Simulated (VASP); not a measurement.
A run of VASP 6.6.1 is set up as follows.

File INCAR:

```
PREC     = Accurate       # precision mode
ENCUT    = 520            # plane-wave cutoff, eV
EDIFF    = 1E-6           # SCF threshold, eV
ISMEAR   = 0              # smearing method
SIGMA    = 0.02           # smearing width, eV
LREAL    = Auto         
LASPH    = True           # aspherical terms in the spheres
NELM     = 100            # most SCF steps
ALGO     = Normal         # electronic algorithm
ISIF     = 2              # what is computed and relaxed
LWAVE    = False          # write WAVECAR
LCHARG   = True           # write CHGCAR
GGA      = PS             # functional
LELF     = True           # ELF
LVHAR    = True         
NBANDS   = 66             # bands
```

KPOINTS

```
regular mesh
0
Gamma
  9 6 2
```

Contents of POSCAR:

```
SiBPC
1.0
    3.0806203107      0.0000000000      0.0000000000
    0.0000000000      4.3566550239      0.0000000000
   18.4837475203    -26.1397907470     18.9461904383
Si C B P
6 6 6 6
Direct
    0.3416566025     -0.3416576667      0.0263905296
    0.3538607160     -0.3538650585      0.1076897312
    0.3660648295     -0.3660724504      0.1889889328
    0.3782689431     -0.3782798423      0.2702881343
    0.3904730566     -0.3904872341      0.3515873359
    0.4026771701     -0.4026946260      0.4328865375
    0.8416566025      0.4083423333      0.0263905296
    0.8538607160      0.3961349415      0.1076897312
    0.8660648295      0.3839275496      0.1889889328
    0.8782689431      0.3717201577      0.2702881343
    0.8904730566      0.3595127659      0.3515873359
    0.9026771701      0.3473053740      0.4328865375
    0.4026779131     -0.3998478541      0.5162198269
    0.3904737995     -0.3876404622      0.6015872920
    0.3782696860     -0.3754330704      0.6869547571
    0.3660655725     -0.3632256785      0.7723222222
    0.3538614590     -0.3510182866      0.8576896873
    0.3416573454     -0.3388108948      0.9430571524
    0.9026764271      0.3444586021      0.5162199146
    0.8904723136      0.3566659939      0.6015873797
    0.8782682001      0.3688733858      0.6869548448
    0.8660640866      0.3810807777      0.7723223099
    0.8538599730      0.3932881696      0.8576897750
    0.8416558595      0.4054955614      0.9430572401
```

Potentials or basis: VASP PAW PBE potentials, release 64 (Si, C, B, P).

Launch:

```sh
$ cat potpaw_PBE.64/Si/POTCAR potpaw_PBE.64/C/POTCAR potpaw_PBE.64/B/POTCAR potpaw_PBE.64/P/POTCAR > POTCAR
$ mpirun -np 1 vasp_std > vasp.out
```

(1) Estimate the band gap on the k mesh.

(2) Estimate the pressure.

Results:

(1) 0.51 eV, direct.

(2) 11.0 GPa.

Caveat: the PAW data sets were made with another functional, which shifts forces and pressure a little.

Cost: the PBEsol single point behind this (24 atoms in its input) needed 22 min (wall time) on one MPI rank of Intel Xeon 6975P-C (Granite Rapids). The host was shared, so the time is rough.
